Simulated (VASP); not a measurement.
# YS (I4/mmm) in VASP: single point with PBEsol

Aim: the single point of YS with PBEsol.

All numbers are computed with VASP 6.6.1; they aren't measurements. Logs are shortened: lines on timing, memory, paths and dates and some standing lists are left out, and cuts for length are marked.

### Step 1. The cell of the first run

Symmetry: I4/mmm, No. 139, tetragonal system. Conventional cell: a = 3.880 Å, b = 3.880 Å, c = 5.570 Å, α = 90.00°, β = 90.00°, γ = 90.00°. Around Y (site symmetry 4/mmm) lie 6 S at 2.74 to 2.78 Å. Around S (site symmetry 4/mmm) lie 6 Y at 2.74 to 2.78 Å.

### Step 2. Single point, PBEsol (strain +0.000 along x and y, +0.015 along z, atoms carried along)

Contents of INCAR:

```
ALGO = Normal
EDIFF = 1E-6
ENCUT = 520
GGA = PS
ISIF = 2
ISMEAR = 0
LASPH = T
LCHARG = F
LREAL = F
LWAVE = F
NBANDS = 16
NELM = 100
PREC = Accurate
SIGMA = 0.15
```

Contents of KPOINTS:

```
k-points
0
Gamma
  16 16 16
```

Contents of POSCAR:

```
YS
1.0
    0.0000000000      2.7436500000      2.7848047500
    2.7436500000      0.0000000000      2.7848047500
    2.7436500000      2.7436500000      0.0000000000
Y S
1 1
Direct
    0.5000000000      0.5000000000      0.5000000000
    0.0000000000      0.0000000000      0.0000000000
```

Potentials or basis: VASP PAW PBE potentials, release 64 (Y_sv, S).

The run is started by

```bash
$ cat potpaw_PBE.64/Y_sv/POTCAR potpaw_PBE.64/S/POTCAR > POTCAR
$ mpirun -np 1 vasp_std > vasp.out
```

OUTCAR:

```text
EDIFF = 1E-6
   ENCUT = 520
   GGA = PS
   ISIF = 2
   ISMEAR = 0
   LASPH = T
   LREAL = F
   NELM = 100
   PREC = Accurate

 ion  position               nearest neighbor table
   1  0.500  0.500  0.500-   2 2.74   2 2.74   2 2.74   2 2.74   2 2.78   2 2.78
   2  0.000  0.000  0.000-   1 2.74   1 2.74   1 2.74   1 2.74   1 2.78   1 2.78

  LATTYP: Found a body centered tetragonal cell.
 ALAT       =     3.8801070404
 C/A-ratio  =     1.4354267658

  Lattice vectors:

 A1 = (  -2.7436500000,   0.0000000000,   2.7848047500)
 A2 = (   2.7436500000,   0.0000000000,   2.7848047500)
 A3 = (   0.0000000000,   2.7436500000,  -2.7848047500)

Analysis of symmetry for initial positions (statically):
=====================================================================
 Subroutine PRICEL returns:
 Original cell was already a primitive cell.

 Routine SETGRP: Setting up the symmetry group for a
 body centered tetragonal supercell.

 Subroutine GETGRP returns: Found 16 space group operations
 (whereof 16 operations were pure point group operations)
 out of a pool of 16 trial point group operations.

The static configuration has the point symmetry D_4h.

Analysis of symmetry for dynamics (positions and initial velocities):
=====================================================================
 Subroutine PRICEL returns:
 Original cell was already a primitive cell.

 Routine SETGRP: Setting up the symmetry group for a
 body centered tetragonal supercell.

 Subroutine GETGRP returns: Found 16 space group operations
 (whereof 16 operations were pure point group operations)
 out of a pool of 16 trial point group operations.

The dynamic configuration has the point symmetry D_4h.

 Subroutine INISYM returns: Found 16 space group operations
 (whereof 16 operations are pure point group operations),
 and found     1 'primitive' translations

----------------------------------------------------------------------------------------

                                     Primitive cell

  volume of cell :      41.9259

  direct lattice vectors                    reciprocal lattice vectors
     0.000000000  2.743650000  2.784804750    -0.182238988  0.182238988  0.179545801
     2.743650000  0.000000000  2.784804750     0.182238988 -0.182238988  0.179545801
     2.743650000  2.743650000  0.000000000     0.182238988  0.182238988 -0.179545801

  length of vectors
     3.909316157  3.909316157  3.880107040     0.314099972  0.314099972  0.314099972

  position of ions in fractional coordinates (direct lattice)
     0.500000000  0.500000000  0.500000000
[... 81 lines left out ...]
   NSW    =      0    number of steps for IOM
   IBRION =     -1    ionic relax: 0-MD 1-quasi-New 2-CG
   NFREE  =      0    steps in history (QN), initial steepest desc. (CG)
   ISIF   =      2    stress and relaxation
   ISYM   =      2    0-nonsym 1-usesym 2-fastsym
   POTIM  = 0.5000    time-step for ionic-motion
   TEBEG  =    0.0;   TEEND  =   0.0 temperature during run
   PSTRESS=    0.0 pullay stress
   NELECT =      17.0000    total number of electrons
   NUPDOWN=      -1.0000    fix difference up-down
   EMIN   =  10.00;   EMAX   =-10.00  energy-range for DOS
   EFERMI =   0.00;   METHOD = LEGACY
   ISMEAR =     0;   SIGMA  =   0.15  broadening in eV -4-tet -1-fermi 0-gaus
   EFERMI_NEDOS =   21; number of points for ismear=-14 and -15
   IALGO  =     38    algorithm
   IMIX   =      4    mixing-type and parameters
     AMIX     =   0.40;   BMIX     =  1.00
     AMIX_MAG =   1.60;   BMIX_MAG =  1.00
  volume/ion in A,a.u.               =      20.96       141.46
  Fermi-wavevector in a.u.,A,eV,Ry     =   1.211706  2.289791 19.976485  1.468230
  Thomas-Fermi vector in A             =   2.347213
   LORBIT       =      0    0 simple, 1 ext, 2 COOP (PROOUT), +10 PAW based schemes
   GGA     = PS    functional components
   LHFCALC =     F    Hartree Fock is set to
   AEXX    =    0.0000 exact exchange contribution
   IVDW    =     0    specifies the selected vdW correction
   LEPSILON=     F    determine dielectric tensor
   LRPA    =     F    only Hartree local field effects (RPA)
 non-spin polarized calculation
 Gauss-broadening in eV      SIGMA  =   0.15
  energy-cutoff  :      520.00
  volume of cell :       41.93
 maximum number of plane-waves:      1144
 NGX is ok and might be reduce to    30
   NGX = 15   NGY = 15   NGZ = 15

 number of electron      16.9999999 magnetization

 Free energy of the ion-electron system (eV)
  ---------------------------------------------------
  ext. energy  EPLUGINS =         0.00000000
  ---------------------------------------------------
  free energy    TOTEN  =       -15.46480176 eV

  energy without entropy =      -15.45515645  energy(sigma->0) =      -15.45997910

 E-fermi :   6.6364     XC(G=0): -10.6165

 val. band max:        6.6240521659   @ k =  -0.2500   0.1875   0.1250
 cond. band min:       6.6440221077   @ k =  -0.4375   0.3125   0.1250
 fundamental gap:      0.0199699418
 Fermi energy:         6.6363592785

 k-point     1 :       0.0000    0.0000    0.0000
  band No.  band energies     occupation
      1     -36.6811      2.00000
      2     -16.6385      2.00000
      3     -16.6382      2.00000
      4     -16.6382      2.00000
      5      -8.4218      2.00000
      6       3.2033      2.00000
[... 433 lines left out ...]
      3     -16.6476      2.00000
      4     -16.6382      2.00000
      5      -8.3032      2.00000
      6       2.6150      2.00000
[... 8 lines left out ...]
     15      13.8487      0.00000
     16      18.1471      0.00000

 [... further k-points ...]

------------------------ aborting loop because EDIFF is reached ----------------------------------------

  FORCE on cell =-STRESS in cart. coord.  units (eV):
  Direction    XX          YY          ZZ          XY          YZ          ZX
  --------------------------------------------------------------------------------------
  -------------------------------------------------------------------------------------
  Total       -0.4977081     -0.4977081     -1.2727616      0.0000000     -0.0000000     -0.0000000
  in kB      -19.0196772    -19.0196772    -48.6379763      0.0000000     -0.0000000     -0.0000000
  external PRESSURE =     -28.8924436 kB  Pullay stress =       0.0000000 kB

 VOLUME and BASIS-vectors are now :
 -----------------------------------------------------------------------------
  energy-cutoff  :      520.00
  volume of cell :       41.93
      direct lattice vectors                 reciprocal lattice vectors
     0.000000000  2.743650000  2.784804750    -0.182238988  0.182238988  0.179545801
     2.743650000  0.000000000  2.784804750     0.182238988 -0.182238988  0.179545801
     2.743650000  2.743650000  0.000000000     0.182238988  0.182238988 -0.179545801

 POSITION                                       TOTAL-FORCE (eV/Angst)
 -----------------------------------------------------------------------------------
      2.74365      2.74365      2.78480         0.000000      0.000000      0.000000
      0.00000      0.00000      0.00000         0.000000      0.000000      0.000000
 -----------------------------------------------------------------------------------
    total drift:                                0.000000     -0.000000      0.000000

  FREE ENERGIE OF THE ION-ELECTRON SYSTEM (eV)
  ---------------------------------------------------
  free  energy   TOTEN  =       -15.4648017585 eV

  energy  without entropy=      -15.4551564502  energy(sigma->0) =      -15.45997910
```

OSZICAR:

```text
N       E                     dE             d eps       ncg     rms          rms(c)
DAV:   1     0.577485510616E+02    0.57749E+02   -0.77595E+03 11184   0.953E+02
DAV:   2    -0.122295504670E+02   -0.69978E+02   -0.65858E+02 15144   0.212E+02
DAV:   3    -0.161396971296E+02   -0.39101E+01   -0.38837E+01 17632   0.372E+01
DAV:   4    -0.162314467489E+02   -0.91750E-01   -0.91712E-01 13488   0.529E+00
DAV:   5    -0.162334796256E+02   -0.20329E-02   -0.20328E-02 15848   0.630E-01    0.260E+01
DAV:   6    -0.155324918500E+02    0.70099E+00   -0.93647E-01 13640   0.615E+00    0.191E+01
DAV:   7    -0.154764366511E+02    0.56055E-01   -0.39903E-01 16784   0.400E+00    0.619E+00
DAV:   8    -0.154657640802E+02    0.10673E-01   -0.82179E-02 13600   0.177E+00    0.545E-01
DAV:   9    -0.154649322085E+02    0.83187E-03   -0.64620E-03 12912   0.522E-01    0.206E-01
DAV:  10    -0.154648005271E+02    0.13168E-03   -0.51936E-04 13936   0.191E-01    0.129E-01
DAV:  11    -0.154648065110E+02   -0.59840E-05   -0.78920E-05 13624   0.661E-02    0.717E-02
DAV:  12    -0.154648021497E+02    0.43613E-05   -0.83763E-06 14432   0.208E-02    0.403E-02
DAV:  13    -0.154648017585E+02    0.39117E-06   -0.11036E-06  8080   0.809E-03
   1 F= -.15464802E+02 E0= -.15459979E+02  d E =-.964531E-02
```

Run time: 2.4 min. Hardware: 1 thread of AMD EPYC 9R14 (Zen 4), shared host; peak memory 0.35 GiB.

What came out:

```
Free energy            : -15.4648 eV
Pressure               : -2.9 GPa
Band gap on the k mesh : none (metal or under the smearing width)
```

Stress tensor (GPa, compression positive):
```
-1.90  0.00  0.00
 0.00 -1.90  0.00
 0.00  0.00 -4.86
```

Caveat: the PAW data sets were made with another functional, which shifts forces and pressure a little.
